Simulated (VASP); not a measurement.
# VSe2 with rev-vdW-DF2 + U: from relaxation to properties, part 4 of 9

What structure does VSe2 take at this level, and what are its properties? The start is a cell from a database of measured crystal structures.

VASP 6.6.1, plane waves and PAW; the level of theory is named at each step.

So far, largest spin moment in the PAW sphere (μB): step 2 (magnetic order: ferromagnetic) 1.32; step 3 (magnetic order: antiferromagnetic, q = (0, 0, 1/2)) 1.31; step 4 (magnetic order: antiferromagnetic, q = (1/2, 1/2, 1/2)) 1.32.

The database entry behind the starting cell differs from later determinations by our own check (c about 0.5 % long), so it need not match the best structure at ambient conditions.

## 5. Magnetic order: antiferromagnetic, q = (1/2, 1/2, 0)

Level of this step: rev-vdW-DF2, DFT+U (V d 4 eV), spin-polarised from an antiferromagnetic start; plane waves and PAW (V_sv, Se) (VASP).

Next, a pattern with opposite moments, which needs a doubled cell; q is given in the reciprocal vectors of the primitive cell.

The input, INCAR:

```
SYSTEM = VSe2
PREC = Accurate
ENCUT = 400
EDIFF = 1E-06
NELM = 100
ISMEAR = 0
SIGMA = 0.05
LREAL = .FALSE.
ALGO = Normal
GGA = MK
AGGAC = 0
LUSE_VDW = .TRUE.
PARAM1 = 0.1234
PARAM2 = 0.711357
ZAB_VDW = -1.8867
LASPH = .TRUE.
NBANDS = 34
ISPIN = 2
MAGMOM = 2 -2 0 0 0 0
LDAU = .TRUE.
LDAUTYPE = 2
LDAUL = 2 -1
LDAUU = 4 0
LDAUJ = 0 0
LDAUPRINT = 1
LMAXMIX = 4
LORBIT = 11
LWAVE = .FALSE.
LCHARG = .FALSE.
KPAR = 8
ISIF = 2
```

The input, POSCAR:

```
VSe2
1.0
    6.7100000000      0.0000000000      0.0000000000
    1.6775000000      2.9055152297      0.0000000000
    0.0000000000      0.0000000000      6.1340000000
V Se
2 4
Direct
    0.0000000000      0.0000000000      0.0000000000
    0.5000000000      0.0000000000      0.0000000000
    0.8333333333      0.6666666667      0.2500000000
    0.3333333333      0.6666666667      0.2500000000
    0.1666666667      0.3333333333      0.7500000000
    0.6666666667      0.3333333333      0.7500000000
```

The input, KPOINTS:

```
Automatic mesh
0
Gamma
8 8 4
0 0 0
```

The projector-augmented-wave data sets are V_sv and Se (PBE family, release 64).

Started as:

```
> mpirun -np 8 vasp_std
```

Log:

```text
[... set-up lines as in an earlier step ...]
 entering main loop
       N       E                     dE             d eps       ncg     rms          rms(c)
DAV:   1     0.451046366578E+03    0.45105E+03   -0.22150E+04 14088   0.116E+03
DAV:   2     0.132146864842E+02   -0.43783E+03   -0.41856E+03 13748   0.355E+02
DAV:   3    -0.224014710927E+02   -0.35616E+02   -0.34321E+02 15542   0.915E+01
DAV:   4    -0.233535841735E+02   -0.95211E+00   -0.94805E+00 14372   0.137E+01
DAV:   5    -0.233643043717E+02   -0.10720E-01   -0.10714E-01 14492   0.167E+00    0.304E+01
DAV:   6    -0.271371127682E+02   -0.37728E+01   -0.52830E+01 14522   0.611E+01    0.350E+01
DAV:   7    -0.183280176243E+02    0.88091E+01   -0.62128E+01 14350   0.656E+01    0.126E+01
DAV:   8    -0.175584327530E+02    0.76958E+00   -0.63412E+00 12698   0.131E+01    0.582E+00
DAV:   9    -0.176019406922E+02   -0.43508E-01   -0.15705E+00 13272   0.588E+00    0.279E+00
DAV:  10    -0.177469995405E+02   -0.14506E+00   -0.44965E-01 13764   0.320E+00    0.185E+00
DAV:  11    -0.178214361203E+02   -0.74437E-01   -0.10015E-01 13558   0.226E+00    0.907E-01
DAV:  12    -0.178403958890E+02   -0.18960E-01   -0.20116E-02 13110   0.980E-01    0.656E-01
DAV:  13    -0.178571018582E+02   -0.16706E-01   -0.19258E-02 13730   0.878E-01    0.381E-01
DAV:  14    -0.178633290301E+02   -0.62272E-02   -0.15693E-02 12818   0.682E-01    0.285E-01
DAV:  15    -0.178647932485E+02   -0.14642E-02   -0.28944E-03 13936   0.340E-01    0.161E-01
DAV:  16    -0.178659426140E+02   -0.11494E-02   -0.47453E-03 14066   0.425E-01    0.156E-01
DAV:  17    -0.178670891797E+02   -0.11466E-02   -0.27704E-03 14140   0.377E-01    0.114E-01
DAV:  18    -0.178677765653E+02   -0.68739E-03   -0.19373E-03 12714   0.210E-01    0.107E-01
DAV:  19    -0.178687306788E+02   -0.95411E-03   -0.64466E-03 13248   0.377E-01    0.832E-02
DAV:  20    -0.178693910116E+02   -0.66033E-03   -0.50176E-03 12776   0.321E-01    0.655E-02
DAV:  21    -0.178697748344E+02   -0.38382E-03   -0.18627E-03 12800   0.194E-01    0.485E-02
DAV:  22    -0.178699936701E+02   -0.21884E-03   -0.28051E-03 13412   0.241E-01    0.356E-02
DAV:  23    -0.178700748307E+02   -0.81161E-04   -0.17867E-03 12772   0.187E-01    0.341E-02
DAV:  24    -0.178701777025E+02   -0.10287E-03   -0.11687E-04 13030   0.702E-02    0.109E-02
DAV:  25    -0.178701919488E+02   -0.14246E-04   -0.15453E-04 13628   0.572E-02    0.730E-03
DAV:  26    -0.178701969697E+02   -0.50209E-05   -0.13659E-04 12808   0.514E-02    0.543E-03
DAV:  27    -0.178701988492E+02   -0.18795E-05   -0.41522E-05 12718   0.272E-02    0.347E-03
DAV:  28    -0.178702006607E+02   -0.18115E-05   -0.17889E-06  8928   0.102E-02    0.129E-03
DAV:  29    -0.178702009130E+02   -0.25228E-06   -0.13337E-06  6160   0.588E-03
   1 F= -.17870201E+02 E0= -.17869877E+02  d E =-.647920E-03  mag=    -0.0000
```

It took 4.8 min on 8 MPI ranks of AMD EPYC 7R43, shared host; peak memory 6.2 GiB; 37 min of CPU time.

Parts of OUTCAR (step 5):

```text
   k-points           NKPTS =     90   k-points in BZ     NKDIM =     90   number of bands    NBANDS=     34

   ENCUT  =  400.0 eV  29.40 Ry    5.42 a.u.  10.94  5.47 10.00*2*pi/ulx,y,z

   NELECT =      50.0000    total number of electrons

atom =   1  type =  1  l = 2

 onsite density matrix

spin component  1

  0.3623 -0.0549  0.1764  0.0031 -0.0650
 -0.0549  0.3705 -0.0594 -0.0295 -0.0602
  0.1764 -0.0594  0.7277  0.1029 -0.1019
  0.0031 -0.0295  0.1029  0.4046 -0.0549
 -0.0650 -0.0602 -0.1019 -0.0549  0.2873

spin component  2

  0.1502  0.0065 -0.0106 -0.1006 -0.0037
  0.0065  0.2544 -0.0026  0.0197 -0.0931
 -0.0106 -0.0026  0.0584  0.0045  0.0061
 -0.1006  0.0197  0.0045  0.2316  0.0065
 -0.0037 -0.0931  0.0061  0.0065  0.1460

 occupancies and eigenvectors

  o =  0.0556  v =  0.0000  0.0000  0.0000  0.0000  0.0000 -0.2399  0.0729 -0.9497 -0.1262  0.1385      0.0000  0.0000  0.0000  0.0000  0.0000  0.0000  0.0000  0.0000  0.0000  0.0000
  o =  0.0789  v =  0.0000  0.0000  0.0000  0.0000  0.0000  0.6581 -0.2859 -0.3094  0.4951 -0.3799      0.0000  0.0000  0.0000  0.0000  0.0000  0.0000  0.0000  0.0000  0.0000  0.0000
  o =  0.0966  v =  0.0000  0.0000  0.0000  0.0000  0.0000  0.4420  0.4047  0.0000  0.2337  0.7656      0.0000  0.0000  0.0000  0.0000  0.0000  0.0000  0.0000  0.0000  0.0000  0.0000
  o =  0.1961  v = -0.4318 -0.4367  0.0000 -0.2522 -0.7478  0.0000  0.0000  0.0000  0.0000  0.0000      0.0000  0.0000  0.0000  0.0000  0.0000  0.0000  0.0000  0.0000  0.0000  0.0000
  o =  0.2965  v =  0.0000  0.0000  0.0000  0.0000  0.0000 -0.5093 -0.4037  0.0477  0.6992  0.2940      0.0000  0.0000  0.0000  0.0000  0.0000  0.0000  0.0000  0.0000  0.0000  0.0000
  o =  0.2981  v =  0.7461 -0.1020 -0.4649  0.1767 -0.4308  0.0000  0.0000  0.0000  0.0000  0.0000      0.0000  0.0000  0.0000  0.0000  0.0000  0.0000  0.0000  0.0000  0.0000  0.0000
  o =  0.3130  v =  0.0000  0.0000  0.0000  0.0000  0.0000  0.2337 -0.7656  0.0000 -0.4420  0.4047      0.0000  0.0000  0.0000  0.0000  0.0000  0.0000  0.0000  0.0000  0.0000  0.0000
  o =  0.3917  v = -0.2626 -0.4706 -0.1489  0.8151  0.1516  0.0000  0.0000  0.0000  0.0000  0.0000      0.0000  0.0000  0.0000  0.0000  0.0000  0.0000  0.0000  0.0000  0.0000  0.0000
  o =  0.4072  v =  0.2522 -0.7478 -0.0000 -0.4318  0.4367  0.0000  0.0000  0.0000  0.0000  0.0000      0.0000  0.0000  0.0000  0.0000  0.0000  0.0000  0.0000  0.0000  0.0000  0.0000
  o =  0.8594  v = -0.3526  0.1346 -0.8727 -0.2332  0.2036  0.0000  0.0000  0.0000  0.0000  0.0000      0.0000  0.0000  0.0000  0.0000  0.0000  0.0000  0.0000  0.0000  0.0000  0.0000

atom =   2  type =  1  l = 2

 onsite density matrix

spin component  1

spin component  2

 occupancies and eigenvectors

  o =  0.0556  v = -0.2399  0.0729 -0.9497 -0.1262  0.1385  0.0000  0.0000  0.0000  0.0000  0.0000      0.0000  0.0000  0.0000  0.0000  0.0000  0.0000  0.0000  0.0000  0.0000  0.0000
  o =  0.0789  v =  0.6581 -0.2859 -0.3094  0.4951 -0.3799  0.0000  0.0000  0.0000  0.0000  0.0000      0.0000  0.0000  0.0000  0.0000  0.0000  0.0000  0.0000  0.0000  0.0000  0.0000
  o =  0.0966  v =  0.4420  0.4047  0.0000  0.2337  0.7656  0.0000  0.0000  0.0000  0.0000  0.0000      0.0000  0.0000  0.0000  0.0000  0.0000  0.0000  0.0000  0.0000  0.0000  0.0000
  o =  0.1961  v =  0.0000  0.0000  0.0000  0.0000  0.0000 -0.4318 -0.4367  0.0000 -0.2522 -0.7478      0.0000  0.0000  0.0000  0.0000  0.0000  0.0000  0.0000  0.0000  0.0000  0.0000
  o =  0.2965  v = -0.5093 -0.4037  0.0477  0.6992  0.2940  0.0000  0.0000  0.0000  0.0000  0.0000      0.0000  0.0000  0.0000  0.0000  0.0000  0.0000  0.0000  0.0000  0.0000  0.0000
  o =  0.2981  v =  0.0000  0.0000  0.0000  0.0000  0.0000  0.7461 -0.1020 -0.4649  0.1767 -0.4308      0.0000  0.0000  0.0000  0.0000  0.0000  0.0000  0.0000  0.0000  0.0000  0.0000
  o =  0.3130  v =  0.2337 -0.7656  0.0000 -0.4420  0.4047  0.0000  0.0000  0.0000  0.0000  0.0000      0.0000  0.0000  0.0000  0.0000  0.0000  0.0000  0.0000  0.0000  0.0000  0.0000
  o =  0.3917  v =  0.0000  0.0000  0.0000  0.0000  0.0000 -0.2626 -0.4706 -0.1489  0.8151  0.1516      0.0000  0.0000  0.0000  0.0000  0.0000  0.0000  0.0000  0.0000  0.0000  0.0000
  o =  0.4072  v =  0.0000  0.0000  0.0000  0.0000  0.0000  0.2522 -0.7478 -0.0000 -0.4318  0.4367      0.0000  0.0000  0.0000  0.0000  0.0000  0.0000  0.0000  0.0000  0.0000  0.0000
  o =  0.8594  v =  0.0000  0.0000  0.0000  0.0000  0.0000 -0.3526  0.1346 -0.8727 -0.2332  0.2036      0.0000  0.0000  0.0000  0.0000  0.0000  0.0000  0.0000  0.0000  0.0000  0.0000

 E-fermi :   5.2735

 spin component 1
 k-point     1 :       0.0000    0.0000    0.0000
  band No.  band energies     occupation
    ...
     20       3.1583      1.00000
     21       3.7683      1.00000
     22       4.1231      1.00000
     23       4.8918      1.00000
     24       5.1008      1.00000
     25       5.6590      0.00000
     26       6.2348      0.00000
     27       6.2439      0.00000
     28       6.4870      0.00000
     29       6.9577      0.00000
    ...

 k-point     2 :       0.1250    0.0000    0.0000
  band No.  band energies     occupation
    ...
     20       3.1771      1.00000
     21       3.7383      1.00000
     22       4.1376      1.00000
     23       4.8500      1.00000
     24       5.1577      0.99947
     25       5.4667      0.00000
     26       5.8807      0.00000
     27       6.3330      0.00000
     28       6.5198      0.00000
     29       7.0270      0.00000
    ...

Total vdW correction in eV:      7.3886314

  Total        6.1147456      5.5695317      5.1334733     -0.4721691     -0.3006096      0.5211598
  in kB       81.9218083     74.6173490     68.7752925     -6.3258473     -4.0273934      6.9821960
  external PRESSURE =      75.1048166 kB  Pullay stress =       0.0000000 kB

 POSITION                                       TOTAL-FORCE (eV/Angst)
 -----------------------------------------------------------------------------------
      0.00000      0.00000      0.00000         0.000000     -0.000000      0.000000
      3.35500      0.00000      0.00000         0.000000     -0.000000     -0.000000
      6.71000      1.93701      1.53350         0.063718     -0.036788      0.792368
      3.35500      1.93701      1.53350         0.063718     -0.036788      0.792368
      1.67750      0.96851      4.60050        -0.063718      0.036788     -0.792368
      5.03250      0.96851      4.60050        -0.063718      0.036788     -0.792368
 -----------------------------------------------------------------------------------
    total drift:                               -0.000000     -0.000000      0.000000

  FREE ENERGIE OF THE ION-ELECTRON SYSTEM (eV)
  ---------------------------------------------------
  free  energy   TOTEN  =       -17.8702009130 eV

  energy  without entropy=      -17.8695529930  energy(sigma->0) =      -17.86987695

Total vdW correction in eV:      7.3886381

 magnetization (x)
# of ion       s       p       d       tot
------------------------------------------
    1        0.011   0.012   1.307   1.329
    2       -0.011  -0.012  -1.307  -1.329
    3       -0.000  -0.047   0.003  -0.045
    4        0.000   0.047  -0.003   0.045
    5       -0.000  -0.047   0.003  -0.045
    6        0.000   0.047  -0.003   0.045
--------------------------------------------------
tot          0.000   0.000   0.000   0.000

[... 1 part as in an earlier step ...]

[... 14 further parts left out ...]
```

This step gave:

```
SCF cycles           : 29
irreducible k-points : 90
Fermi energy         : 5.274 eV
pressure             : 7.510 GPa
```

Spin moment in the PAW sphere by atom:

```
atom  spin moment in the PAW sphere (μB)
  V1                                1.33
  V2                               -1.33
 Se3                               -0.04
 Se4                                0.04
 Se5                               -0.04
 Se6                                0.04
```

Force by atom:

```
atom  x (eV/Å)  y (eV/Å)  z (eV/Å)   size
  V1     0.000     0.000     0.000  0.000
  V2     0.000     0.000     0.000  0.000
 Se3     0.064    -0.037     0.792  0.796
 Se4     0.064    -0.037     0.792  0.796
 Se5    -0.064     0.037    -0.792  0.796
 Se6    -0.064     0.037    -0.792  0.796
```

The energy lies -1.9 meV an atom from the first pattern. The run ends antiferromagnetic with a largest moment of 1.33 μB, and the mesh shows no gap.

## 6. The orders side by side

This step: collinear orders at rev-vdW-DF2, DFT+U (V d 4 eV); plane waves and PAW (VASP 6.6.1).

Derived from the runs above.

Patterns, by row:

```
                                 start  atoms  energy less that of the first (meV/atom)  largest site moment (μB)          end state
                         ferromagnetic      3                                         0                      1.32      ferromagnetic
    antiferromagnetic, q = (0, 0, 1/2)      6                                       0.8                      1.31  antiferromagnetic
antiferromagnetic, q = (1/2, 1/2, 1/2)      6                                        -2                      1.32  antiferromagnetic
  antiferromagnetic, q = (1/2, 1/2, 0)      6                                      -1.9                      1.33  antiferromagnetic
```

The session goes on in the lowest magnetic state found: antiferromagnetic, q = (1/2, 1/2, 1/2). The next one lies 0.1 meV an atom higher. Differences this small don't decide the order on unrelaxed cells.

[end of part 4 of 9]

[Lines on the potential files, build, host, timing and source positions are cut from VASP's logs without a mark.]

[Logs are printed without paths, hosts, clocks, repeated set-up lines and the standing remarks that a program may print on its own settings, such as how far it seeks lower states.]

[Hosts, paths, dates, database ids (printed as entryN), source tags and the programs' standing remarks are cut or masked in the printed files.]

[A measured line is paired with the nearest computed mode of its activity, which favours agreement.]

[In band tables of VASP the shares of atoms and orbitals are scaled to a sum of 1 inside the atoms' spheres.]
